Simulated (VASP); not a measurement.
# CdAg (P4/mmm) in VASP: further runs, part 2 of 2

VASP 6.6.1.

### 3 Single point, r2SCAN (strain -0.030 along x and y, +0.015 along z)

File POSCAR:

```
CdAg
1.0
    3.2301000000      0.0000000000      0.0000000000
    0.0000000000      3.2301000000      0.0000000000
    0.0000000000      0.0000000000      3.3799500000
Cd Ag
1 1
Direct
    0.5000000000      0.5000000000      0.5000000000
    0.0000000000      0.0000000000      0.0000000000
```

File INCAR.step1:

```
SYSTEM = CdAg
  PREC = Accurate
  ENCUT = 520
  ISMEAR = 0
  SIGMA = 0.15
  LREAL = .FALSE.
  LASPH = .TRUE.
  NELM = 100
  NBANDS = 18
  GGA = PE
  ALGO = Normal
  EDIFF = 1E-4
  LWAVE = .TRUE.
  LCHARG = .FALSE.
```

File INCAR.step2:

```
SYSTEM = CdAg
  PREC = Accurate
  ENCUT = 520
  EDIFF = 1E-6
  ISMEAR = 0
  SIGMA = 0.15
  LREAL = .FALSE.
  LASPH = .TRUE.
  NELM = 100
  ALGO = Normal
  ISIF = 2
  LWAVE = .FALSE.
  LCHARG = .FALSE.
  METAGGA = R2SCAN
  LMIXTAU = .TRUE.
  NBANDS = 18
  ISTART = 1
```

File KPOINTS:

```
Automatic mesh
0
G
  14 14 14
  0 0 0
```

Potentials or basis: VASP PAW PBE potentials, release 64 (Cd, Ag).

Run with:

```bash
cat potpaw_PBE.64/Cd/POTCAR potpaw_PBE.64/Ag/POTCAR > POTCAR
cp INCAR.step1 INCAR
mpirun -np 1 vasp_std > vasp.out
cp INCAR.step2 INCAR
mpirun -np 1 vasp_std > vasp.out
```

OUTCAR:

```text
SYSTEM = CdAg
   PREC = Accurate
   ENCUT = 520
   EDIFF = 1E-6
   ISMEAR = 0
   LREAL = .FALSE.
   LASPH = .TRUE.
   NELM = 100
   ISIF = 2
   METAGGA = R2SCAN
   ISTART = 1

 ion  position               nearest neighbor table
   1  0.500  0.500  0.500-   2 2.84   2 2.84   2 2.84   2 2.84   2 2.84   2 2.84   2 2.84   2 2.84

   2  0.000  0.000  0.000-   1 2.84   1 2.84   1 2.84   1 2.84   1 2.84   1 2.84   1 2.84   1 2.84

  LATTYP: Found a simple tetragonal cell.
 ALAT       =     3.2301000000
 C/A-ratio  =     1.0463917526

  Lattice vectors:

 A1 = (   3.2301000000,   0.0000000000,   0.0000000000)
 A2 = (   0.0000000000,   3.2301000000,   0.0000000000)
 A3 = (   0.0000000000,   0.0000000000,   3.3799500000)

Analysis of symmetry for initial positions (statically):
=====================================================================
 Subroutine PRICEL returns:
 Original cell was already a primitive cell.

 Routine SETGRP: Setting up the symmetry group for a
 simple tetragonal supercell.

 Subroutine GETGRP returns: Found 16 space group operations
 (whereof 16 operations were pure point group operations)
 out of a pool of 16 trial point group operations.

The static configuration has the point symmetry D_4h.
[... 160 lines left out ...]

 E-fermi :   6.3485     XC(G=0): -12.9805

 val. band max:        6.3472558656   @ k =   0.5000   0.2143   0.5000
 cond. band min:       6.3564791078   @ k =   0.3571   0.2143   0.1429
 fundamental gap:      0.0092232422
 Fermi energy:         6.3484669253

 k-point     1 :       0.0000    0.0000    0.0000
  band No.  band energies     occupation
      1      -3.8318      2.00000
      2      -3.7893      2.00000
      3      -3.1497      2.00000
      4      -3.0044      2.00000
      5      -3.0044      2.00000
      6      -2.9210      2.00000
[... 481 lines left out ...]
      5      -3.0567      2.00000
      6      -0.4131      2.00000
[... 10 lines left out ...]
     17      19.9417      0.00000
     18      20.3928      0.00000

 [... further k-points ...]

------------------------ aborting loop because EDIFF is reached ----------------------------------------

  FORCE on cell =-STRESS in cart. coord.  units (eV):
  Direction    XX          YY          ZZ          XY          YZ          ZX
  --------------------------------------------------------------------------------------
  -------------------------------------------------------------------------------------
  Total        1.4828031      1.4828031      1.5028369      0.0000000     -0.0000000      0.0000000
  in kB       67.3677205     67.3677205     68.2779084      0.0000000     -0.0000000      0.0000000
  external PRESSURE =      67.6711164 kB  Pullay stress =       0.0000000 kB

 VOLUME and BASIS-vectors are now :
 -----------------------------------------------------------------------------
  energy-cutoff  :      520.00
  volume of cell :       35.26
      direct lattice vectors                 reciprocal lattice vectors
     3.230100000  0.000000000  0.000000000     0.309587938  0.000000000  0.000000000
     0.000000000  3.230100000  0.000000000     0.000000000  0.309587938  0.000000000
     0.000000000  0.000000000  3.379950000     0.000000000  0.000000000  0.295862365

 POSITION                                       TOTAL-FORCE (eV/Angst)
 -----------------------------------------------------------------------------------
      1.61505      1.61505      1.68998         0.000000      0.000000      0.000000
      0.00000      0.00000      0.00000         0.000000      0.000000      0.000000
 -----------------------------------------------------------------------------------
    total drift:                                0.000000      0.000000     -0.000000

  FREE ENERGIE OF THE ION-ELECTRON SYSTEM (eV)
  ---------------------------------------------------
  free  energy   TOTEN  =       -41.5324160755 eV

  energy  without entropy=      -41.5273262301  energy(sigma->0) =      -41.52987115
```

It took 4 min on 1 thread of Intel Xeon 6975P-C, shared host; peak memory 0.31 GiB.

What came out:

| Quantity | Value |
| --- | --- |
| Free energy | -41.5324 eV |
| Pressure | 6.8 GPa |
| Band gap on the k mesh | zero (an odd number of electrons rules out a gap without spin polarisation) |

Levels at points of the mesh, in eV from the Fermi level:
```
           k point  band 8  band 9  band 10  band 11  band 12  band 13  band 14  band 15  band 16  band 17
(0.00, 0.00, 0.00)   -5.67   -4.74    -4.74    -4.70     4.56     5.91     5.91    10.14    11.65    11.79
(0.50, 0.00, 0.00)   -5.59   -5.43    -4.95    -4.84    -2.96    10.56    10.79    11.39    11.80    12.10
(0.50, 0.50, 0.00)   -4.86   -4.86    -4.40    -1.49    -1.49     2.02     2.46    11.65    12.06    12.06
(0.00, 0.00, 0.50)   -5.41   -5.41    -5.32    -4.87    -3.41    11.35    11.35    11.71    11.71    12.18
(0.50, 0.00, 0.50)   -4.84   -4.80    -4.51    -1.80    -1.70     1.57     1.99    12.69    12.84    12.89
(0.50, 0.50, 0.50)   -6.35   -4.52    -4.38     2.97     4.33     4.33     4.44     4.44     4.53     4.86
```

Caveat: the cell differs from its parent crystal (strain -0.030 along x and y, +0.015 along z); the cell stands under pressure; the PAW data sets were made with another functional, which shifts forces and pressure a little.

### 4 Single point, r2SCAN (strain -0.030 along x and y, +0.030 along z)

POSCAR, as its differences from that of step 3:

```diff
@@ -4,3 +4,3 @@
     0.0000000000      3.2301000000      0.0000000000
-    0.0000000000      0.0000000000      3.3799500000
+    0.0000000000      0.0000000000      3.4299000000
 Cd Ag
```

File INCAR.step1:

```
PREC = Accurate ; ENCUT = 520
ISMEAR = 0 ; SIGMA = 0.15
LREAL = False ; LASPH = True
NELM = 100 ; NBANDS = 18
GGA = PE ; ALGO = Normal
EDIFF = 1E-4 ; LWAVE = True
LCHARG = False
```

File INCAR.step2:

```
PREC = Accurate ; ENCUT = 520
EDIFF = 1E-7 ; ISMEAR = 0
SIGMA = 0.15 ; LREAL = False
LASPH = True ; NELM = 100
ALGO = Normal ; ISIF = 2
LWAVE = False ; LCHARG = True
METAGGA = R2SCAN ; LMIXTAU = True
LELF = True ; LVHAR = True
NBANDS = 18 ; ISTART = 1
```

File KPOINTS:

```
Automatic mesh
0
Gamma
  14 14 14
```

Run with:

```bash
cat potpaw_PBE.64/Cd/POTCAR potpaw_PBE.64/Ag/POTCAR > POTCAR
cp INCAR.step1 INCAR
mpirun -np 1 vasp_std > vasp.out
cp INCAR.step2 INCAR
mpirun -np 1 vasp_std > vasp.out
```

Wall time 4.3 min (1 thread of Intel Xeon 6975P-C, shared host); peak memory 0.31 GiB.

Results (log left out):

- Free energy: -41.5522 eV
- Pressure: 5.0 GPa
- Band gap on the k mesh: zero (an odd number of electrons rules out a gap without spin polarisation)

Stress tensor (GPa, compression positive):
```
4.94 0.00 0.00
0.00 4.94 0.00
0.00 0.00 5.22
```

Levels at points of the mesh, in eV from the Fermi level:
| k point | band 10 | band 11 | band 12 | band 13 | band 14 | band 15 |
| --- | --- | --- | --- | --- | --- | --- |
| (0.00, 0.00, 0.00) | -4.71 | -4.66 | 4.26 | 6.03 | 6.03 | 9.70 |
| (0.50, 0.00, 0.00) | -4.90 | -4.74 | -2.88 | 10.25 | 10.47 | 11.08 |
| (0.50, 0.50, 0.00) | -4.34 | -1.37 | -1.37 | 2.04 | 2.51 | 11.34 |
| (0.00, 0.00, 0.50) | -5.33 | -4.81 | -3.47 | 11.27 | 11.27 | 11.67 |
| (0.50, 0.00, 0.50) | -4.48 | -1.78 | -1.64 | 1.46 | 1.90 | 12.68 |
| (0.50, 0.50, 0.50) | -4.33 | 2.91 | 4.29 | 4.29 | 4.36 | 4.36 |

Caveat: the cell differs from its parent crystal (strain -0.030 along x and y, +0.030 along z); the cell stands under pressure; the PAW data sets were made with another functional, which shifts forces and pressure a little.

### 5 Single point, r2SCAN (strain +0.000 along x and y, -0.030 along z)

File POSCAR:

```
CdAg
1.0
    3.3300000000      0.0000000000      0.0000000000
    0.0000000000      3.3300000000      0.0000000000
    0.0000000000      0.0000000000      3.2301000000
Cd Ag
1 1
Direct
    0.5000000000      0.5000000000      0.5000000000
    0.0000000000      0.0000000000      0.0000000000
```

File INCAR.step1:

```
SYSTEM = CdAg
PREC = Accurate ; ENCUT = 520
ISMEAR = 0 ; SIGMA = 0.15
LREAL = .False. ; LASPH = .True.
NELM = 60 ; NBANDS = 18
GGA = PE ; ALGO = Normal
EDIFF = 1E-4 ; LWAVE = .True.
LCHARG = .False.
```

File INCAR.step2:

```
SYSTEM = CdAg
PREC = Accurate ; ENCUT = 520
EDIFF = 1E-6 ; ISMEAR = 0
SIGMA = 0.15 ; LREAL = .False.
LASPH = .True. ; NELM = 60
ALGO = Normal ; ISIF = 2
LWAVE = .False. ; LCHARG = .False.
METAGGA = R2SCAN ; LMIXTAU = .True.
NBANDS = 18 ; ISTART = 1
```

File KPOINTS:

```
Automatic mesh
0
Gamma
  14 14 14
  0 0 0
```

Run with:

```bash
cat potpaw_PBE.64/Cd/POTCAR potpaw_PBE.64/Ag/POTCAR > POTCAR
cp INCAR.step1 INCAR
mpirun -np 1 vasp_std > vasp.out
cp INCAR.step2 INCAR
mpirun -np 1 vasp_std > vasp.out
```

Wall time 5.6 min (1 thread of Intel Xeon 6975P-C, shared host); peak memory 0.32 GiB.

It converged, with:

| Item | Value |
| --- | --- |
| Free energy | -41.5517 eV |
| Pressure | 4.9 GPa |
| Band gap on the k mesh | zero (an odd number of electrons rules out a gap without spin polarisation) |

Stress tensor (GPa, compression positive):
```
4.69 0.00 0.00
0.00 4.69 0.00
0.00 0.00 5.25
```

Levels at points of the mesh, in eV from the Fermi level:
```
           k point  band 9  band 10  band 11  band 12  band 13  band 14  band 15  band 16
(0.00, 0.00, 0.00)   -4.74    -4.71    -4.71     5.09     5.09     6.01    10.34    10.98
(0.50, 0.00, 0.00)   -5.36    -5.08    -4.89    -3.21    10.69    11.00    11.54    11.66
(0.50, 0.50, 0.00)   -4.80    -4.52    -1.74    -1.74     1.42     1.84    12.65    12.88
(0.00, 0.00, 0.50)   -5.48    -4.94    -4.76    -2.91    10.99    10.99    11.27    11.27
(0.50, 0.00, 0.50)   -4.82    -4.44    -1.60    -1.54     1.72     2.17    11.94    12.31
(0.50, 0.50, 0.50)   -4.48    -4.40     2.86     4.25     4.32     4.38     4.38     4.60
```

Caveat: the cell differs from its parent crystal (strain +0.000 along x and y, -0.030 along z); the cell stands under pressure; the PAW data sets were made with another functional, which shifts forces and pressure a little.

### 6 Summary

```csv
cell,gap on the mesh (eV),pressure (GPa)
"a = 3.280, b = 3.280, c = 3.230 Å, 2 atoms",none,8.6
"a = 3.230, b = 3.230, c = 3.380 Å, 2 atoms",none,6.8
"a = 3.230, b = 3.230, c = 3.430 Å, 2 atoms",none,5.0
"a = 3.330, b = 3.330, c = 3.230 Å, 2 atoms",none,4.9
```

Alike in all rows: task single point; level r2SCAN; potentials or basis VASP PAW PBE potentials, release 64 (Cd, Ag); no spin polarisation; k mesh 14 × 14 × 14; cutoff (eV) 520; smearing gaussian 0.15 eV.

Caveats: the cell stands under pressure; the PAW data sets were made with another functional, which shifts forces and pressure a little.

Absolute energies hang on the potentials; compare differences alone.

The gap in the log of VASP goes by the Fermi energy; the results here count the filled bands.